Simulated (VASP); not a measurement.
Here is a VASP 6.6.1 calculation.

File INCAR:

```
SYSTEM = SrC2
  PREC = Accurate
  ENCUT = 520
  EDIFF = 1E-6
  ISMEAR = 0
  SIGMA = 0.1
  LREAL = Auto
  LASPH = .True.
  NELM = 100
  ALGO = Normal
  ISIF = 2
  LWAVE = .False.
  LCHARG = .False.
  GGA = PS
  ISYM = 0
  NBANDS = 69
```

KPOINTS

```
Automatic mesh
0
Gamma
  2 2 2
  0.5 0.5 0.5
```

The input POSCAR:

```
SrC2
1.0
   -2.0571500000     -6.1714500000      3.3830000000
   -2.0571500000      6.1714500000      3.3830000000
   -4.1143000000      0.0000000000     -6.7660000000
Sr C
6 12
Direct
    0.8333333333      0.1666666667      0.5000000000
    0.5000000000      0.5000000000      0.5000000000
    0.6666666667      0.3333333333      0.0000000000
    0.0000000000      0.0000000000      0.0000000000
    0.1666666667      0.8333333333      0.5000000000
    0.3333333333      0.6666666667      0.0000000000
    0.0393333333      0.3726666667      0.2940000000
    0.7060000000      0.7060000000      0.2940000000
    0.8726666667      0.5393333333      0.7940000000
    0.2060000000      0.2060000000      0.7940000000
    0.3726666667      0.0393333333      0.2940000000
    0.5393333333      0.8726666667      0.7940000000
    0.1273333333      0.4606666667      0.2060000000
    0.7940000000      0.7940000000      0.2060000000
    0.9606666667      0.6273333333      0.7060000000
    0.2940000000      0.2940000000      0.7060000000
    0.4606666667      0.1273333333      0.2060000000
    0.6273333333      0.9606666667      0.7060000000
```

Potentials or basis: VASP PAW PBE potentials, release 64 (Sr_sv, C).

The run is started by

```bash
$ cat potpaw_PBE.64/Sr_sv/POTCAR potpaw_PBE.64/C/POTCAR > POTCAR
$ mpirun -np 1 vasp_std > vasp.out
```

(1) What does it give for the largest force?

(2) Estimate the pressure.

(3) Predict the band gap on the k mesh.

## Answers

(1) 6.833 eV/Å.

(2) 5.4 GPa.

(3) 2.29 eV.

Caveat: the PAW data sets were made with another functional, which shifts forces and pressure a little.

Run time: the PBEsol single point behind this (18 atoms in its input) took 2.2 min of wall time on one MPI rank of Intel Xeon 6975P-C (Granite Rapids). The host was shared, so the time is rough.
